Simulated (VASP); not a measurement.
# GaIr (Cmmm) in VASP: further runs, part 2 of 3

VASP 6.6.1.

### Step 3. Single point, r2SCAN (strain +0.0625 x Voigt [0, 0, 0, 0, 1, 0])

File POSCAR:

```
GaIr
1.0
    3.0040000000      0.0000000000      0.0938750000
    0.0000000000      3.0040000000      0.0000000000
    0.0938750000      0.0000000000      3.0040000000
Ga Ir
1 1
Direct
    0.0000000000      0.0000000000      0.0000000000
    0.5000000000      0.5000000000      0.5000000000
```

File INCAR.step1:

```
SYSTEM = GaIr
ALGO = Normal ; EDIFF = 1E-4
ENCUT = 520 ; GGA = PE
ISMEAR = 0 ; LASPH = .TRUE.
LCHARG = .FALSE. ; LREAL = .FALSE.
LWAVE = .TRUE. ; NBANDS = 18
NELM = 100 ; PREC = Accurate
SIGMA = 0.15
```

File INCAR.step2:

```
SYSTEM = GaIr
ALGO = Normal ; EDIFF = 1E-6
ENCUT = 520 ; ISIF = 2
ISMEAR = 0 ; ISTART = 1
LASPH = .TRUE. ; LCHARG = .FALSE.
LMIXTAU = .TRUE. ; LREAL = .FALSE.
LWAVE = .FALSE. ; METAGGA = R2SCAN
NBANDS = 18 ; NELM = 100
PREC = Accurate ; SIGMA = 0.15
```

File KPOINTS:

```
k-points
0
G
  16 16 16
  0 0 0
```

Potentials or basis: VASP PAW PBE potentials, release 64 (Ga_d, Ir).

On the command line:

```console
> cat potpaw_PBE.64/Ga_d/POTCAR potpaw_PBE.64/Ir/POTCAR > POTCAR
> cp INCAR.step1 INCAR
> mpirun -np 1 vasp_std > vasp.out
> cp INCAR.step2 INCAR
> mpirun -np 1 vasp_std > vasp.out
```

OUTCAR:

```text
SYSTEM = GaIr
   EDIFF = 1E-6
   ENCUT = 520
   ISIF = 2
   ISMEAR = 0
   ISTART = 1
   LASPH = .TRUE.
   LREAL = .FALSE.
   METAGGA = R2SCAN
   NELM = 100
   PREC = Accurate

 ion  position               nearest neighbor table
   1  0.000  0.000  0.000-   2 2.55   2 2.55   2 2.55   2 2.55   2 2.66   2 2.66   2 2.66   2 2.66

   2  0.500  0.500  0.500-   1 2.55   1 2.55   1 2.55   1 2.55   1 2.66   1 2.66   1 2.66   1 2.66

  LATTYP: Found a base centered orthorhombic cell.
 ALAT       =     4.1155382432
 B/A-ratio  =     1.0645161290
 C/A-ratio  =     0.7299166774

  Lattice vectors:

 A1 = (  -3.0040000000,   0.0000000000,  -0.0938750000)
 A2 = (   0.0938750000,   0.0000000000,   3.0040000000)
 A3 = (   0.0000000000,   3.0040000000,   0.0000000000)

Analysis of symmetry for initial positions (statically):
=====================================================================
 Subroutine PRICEL returns:
 Original cell was already a primitive cell.

 Routine SETGRP: Setting up the symmetry group for a
 base centered orthorhombic supercell.

 Subroutine GETGRP returns: Found  8 space group operations
 (whereof  8 operations were pure point group operations)
 out of a pool of  8 trial point group operations.

The static configuration has the point symmetry D_2h.

Analysis of symmetry for dynamics (positions and initial velocities):
=====================================================================
 Subroutine PRICEL returns:
 Original cell was already a primitive cell.

 Routine SETGRP: Setting up the symmetry group for a
 base centered orthorhombic supercell.

 Subroutine GETGRP returns: Found  8 space group operations
 (whereof  8 operations were pure point group operations)
 out of a pool of  8 trial point group operations.

The dynamic configuration has the point symmetry D_2h.

 Subroutine INISYM returns: Found  8 space group operations
 (whereof  8 operations are pure point group operations),
 and found     1 'primitive' translations

----------------------------------------------------------------------------------------

                                     Primitive cell

  volume of cell :      27.0817

  direct lattice vectors                    reciprocal lattice vectors
     3.004000000  0.000000000  0.093875000     0.333214886  0.000000000 -0.010412965
     0.000000000  3.004000000  0.000000000     0.000000000  0.332889481  0.000000000
     0.093875000  0.000000000  3.004000000    -0.010412965  0.000000000  0.333214886

  length of vectors
     3.005466439  3.004000000  3.005466439     0.333377549  0.332889481  0.333377549

  position of ions in fractional coordinates (direct lattice)
     0.000000000  0.000000000  0.000000000
     0.500000000  0.500000000  0.500000000

  ion indices of the primitive-cell ions
   primitive index   ion index
                 1           1
                 2           2

----------------------------------------------------------------------------------------

 KPOINTS: k-points

Automatic generation of k-mesh.
 Grid dimensions read from file:
 generate k-points for:   16   16   16

 Generating k-lattice:

  Cartesian coordinates                     Fractional coordinates (reciprocal lattice)
     0.020825930  0.000000000 -0.000650810     0.062500000  0.000000000  0.000000000
     0.000000000  0.020805593  0.000000000     0.000000000  0.062500000  0.000000000
    -0.000650810  0.000000000  0.020825930     0.000000000  0.000000000  0.062500000

  Length of vectors
     0.020836097  0.020805593  0.020836097

  Shift w.r.t. Gamma in fractional coordinates (k-lattice)
     0.000000000  0.000000000  0.000000000

 Subroutine IBZKPT returns following result:
 ===========================================

 Found    657 irreducible k-points:

 Following reciprocal coordinates:
            Coordinates               Weight
  0.000000  0.000000  0.000000      1.000000
  0.062500  0.000000  0.000000      4.000000
  0.125000  0.000000  0.000000      4.000000
  0.187500  0.000000  0.000000      4.000000
  0.250000  0.000000  0.000000      4.000000
  0.312500  0.000000  0.000000      4.000000
[... 16 lines left out ...]
  0.250000  0.125000  0.000000      8.000000
  0.312500  0.125000  0.000000      8.000000
 [... further k-points ...]
   k-points           NKPTS =    657   k-points in BZ     NKDIM =    657   number of bands    NBANDS=     18
   number of dos      NEDOS =    301   number of ions     NIONS =      2
   total plane-waves  NPLWV =  13824
   dimension x,y,z NGX =    24 NGY =   24 NGZ =   24
   dimension x,y,z NGXF=    48 NGYF=   48 NGZF=   48
   ions per type =               1   1
   NGX,Y,Z   is equivalent  to a cutoff of  13.28, 13.28, 13.28 a.u.
   NGXF,Y,Z  is equivalent  to a cutoff of  26.55, 26.56, 26.55 a.u.
 SYSTEM =  GaIr
   PREC   = accura    normal or accurate (medium, high low for compatibility)
   ISTART =      1    job   : 0-new  1-cont  2-samecut
   ICHARG =      0    charge: 1-file 2-atom 10-const
   ISPIN  =      1    spin polarized calculation?
   LNONCOLLINEAR =      F non collinear calculations
   LSORBIT =      F    spin-orbit coupling
   LASPH  =      T    aspherical Exc in radial PAW
   ENCUT  =  520.0 eV  38.22 Ry    6.18 a.u.   5.59  5.59  5.59*2*pi/ulx,y,z
   NELM   =    100;   NELMIN=  2; NELMDL=  0     # of ELM steps
   EDIFF  = 0.1E-05   stopping-criterion for ELM
   LREAL  =      F    real-space projection
   EDIFFG = 0.1E-04   stopping-criterion for IOM
   NSW    =      0    number of steps for IOM
   IBRION =     -1    ionic relax: 0-MD 1-quasi-New 2-CG
   NFREE  =      0    steps in history (QN), initial steepest desc. (CG)
   ISIF   =      2    stress and relaxation
   ISYM   =      2    0-nonsym 1-usesym 2-fastsym
   POTIM  = 0.5000    time-step for ionic-motion
   TEBEG  =    0.0;   TEEND  =   0.0 temperature during run
   PSTRESS=    0.0 pullay stress
   NELECT =      22.0000    total number of electrons
   NUPDOWN=      -1.0000    fix difference up-down
   EMIN   =  10.00;   EMAX   =-10.00  energy-range for DOS
   EFERMI =   0.00;   METHOD = LEGACY
   ISMEAR =     0;   SIGMA  =   0.15  broadening in eV -4-tet -1-fermi 0-gaus
   EFERMI_NEDOS =   21; number of points for ismear=-14 and -15
   IALGO  =     38    algorithm
   IMIX   =      4    mixing-type and parameters
     AMIX     =   0.40;   BMIX     =  1.00
     AMIX_MAG =   1.60;   BMIX_MAG =  1.00
  volume/ion in A,a.u.               =      13.54        91.38
  Fermi-wavevector in a.u.,A,eV,Ry     =   1.527533  2.886619 31.747246  2.333357
  Thomas-Fermi vector in A             =   2.635416
   LORBIT       =      0    0 simple, 1 ext, 2 COOP (PROOUT), +10 PAW based schemes
   METAGGA = R2SCAN    functional components
   LHFCALC =     F    Hartree Fock is set to
   AEXX    =    0.0000 exact exchange contribution
   IVDW    =     0    specifies the selected vdW correction
   LEPSILON=     F    determine dielectric tensor
   LRPA    =     F    only Hartree local field effects (RPA)
 non-spin polarized calculation
 Gauss-broadening in eV      SIGMA  =   0.15
  energy-cutoff  :      520.00
  volume of cell :       27.08
 maximum number of plane-waves:       750
   NGX = 11   NGY = 11   NGZ = 11

 number of electron      22.0000004 magnetization

 Free energy of the ion-electron system (eV)
  ---------------------------------------------------
  ext. energy  EPLUGINS =         0.00000000
  ---------------------------------------------------
  free energy    TOTEN  =       -64.66886744 eV

  energy without entropy =      -64.66311587  energy(sigma->0) =      -64.66599166

 E-fermi :  10.1535     XC(G=0): -14.9624

 val. band max:       10.1535409611   @ k =   0.5000   0.5000   0.3125
 cond. band min:      10.1620619390   @ k =   0.5000   0.3750   0.0000
 fundamental gap:      0.0085209779
 Fermi energy:        10.1535468252

 k-point     1 :       0.0000    0.0000    0.0000
  band No.  band energies     occupation
      1      -6.1743      2.00000
      2      -6.1687      2.00000
      3      -5.9232      2.00000
      4      -5.9003      2.00000
      5      -5.8773      2.00000
      6      -3.5677      2.00000
[... 10 lines left out ...]
     17      23.2446      0.00000
     18      28.2904      0.00000
[... 463 lines left out ...]
 k-point    24 :       0.3125    0.1250    0.0000
  band No.  band energies     occupation
      1      -6.0988      2.00000
      2      -5.9763      2.00000
      3      -5.9688      2.00000
      4      -5.9398      2.00000
      5      -5.8868      2.00000
      6      -1.2768      2.00000
[... 10 lines left out ...]
     17      23.9883      0.00000
     18      26.3204      0.00000

 [... further k-points ...]

------------------------ aborting loop because EDIFF is reached ----------------------------------------

  FORCE on cell =-STRESS in cart. coord.  units (eV):
  Direction    XX          YY          ZZ          XY          YZ          ZX
  --------------------------------------------------------------------------------------
  -------------------------------------------------------------------------------------
  Total        1.3311427      1.3075085      1.3311427      0.0000000      0.0000000     -0.9119689
  in kB       78.7516613     77.3534437     78.7516613      0.0000000      0.0000000    -53.9529466
  external PRESSURE =      78.2855888 kB  Pullay stress =       0.0000000 kB

 VOLUME and BASIS-vectors are now :
 -----------------------------------------------------------------------------
  energy-cutoff  :      520.00
  volume of cell :       27.08
      direct lattice vectors                 reciprocal lattice vectors
     3.004000000  0.000000000  0.093875000     0.333214886  0.000000000 -0.010412965
     0.000000000  3.004000000  0.000000000     0.000000000  0.332889481  0.000000000
     0.093875000  0.000000000  3.004000000    -0.010412965  0.000000000  0.333214886

 POSITION                                       TOTAL-FORCE (eV/Angst)
 -----------------------------------------------------------------------------------
      0.00000      0.00000      0.00000         0.000000      0.000000      0.000000
      1.54894      1.50200      1.54894        -0.000000      0.000000      0.000000
 -----------------------------------------------------------------------------------
    total drift:                               -0.000000      0.000000     -0.000000

  FREE ENERGIE OF THE ION-ELECTRON SYSTEM (eV)
  ---------------------------------------------------
  free  energy   TOTEN  =       -64.6688674440 eV

  energy  without entropy=      -64.6631158674  energy(sigma->0) =      -64.66599166
```

Run time: 7.5 min. Hardware: 1 thread of Intel Xeon Platinum 8488C (Sapphire Rapids), shared host; peak memory 0.43 GiB.

What came out:

- Free energy: -64.6689 eV
- Pressure: 7.8 GPa
- Band gap on the k mesh: zero (bands 11 and 12 overlap by 1.01 eV)

Caveat: the cell differs from its parent crystal (strain +0.0625 x Voigt [0, 0, 0, 0, 1, 0]); the cell stands under pressure; the PAW data sets were made with another functional, which shifts forces and pressure a little; spin-orbit coupling is left out, which moves the levels of the heavy elements.

[end of part 2 of 3]
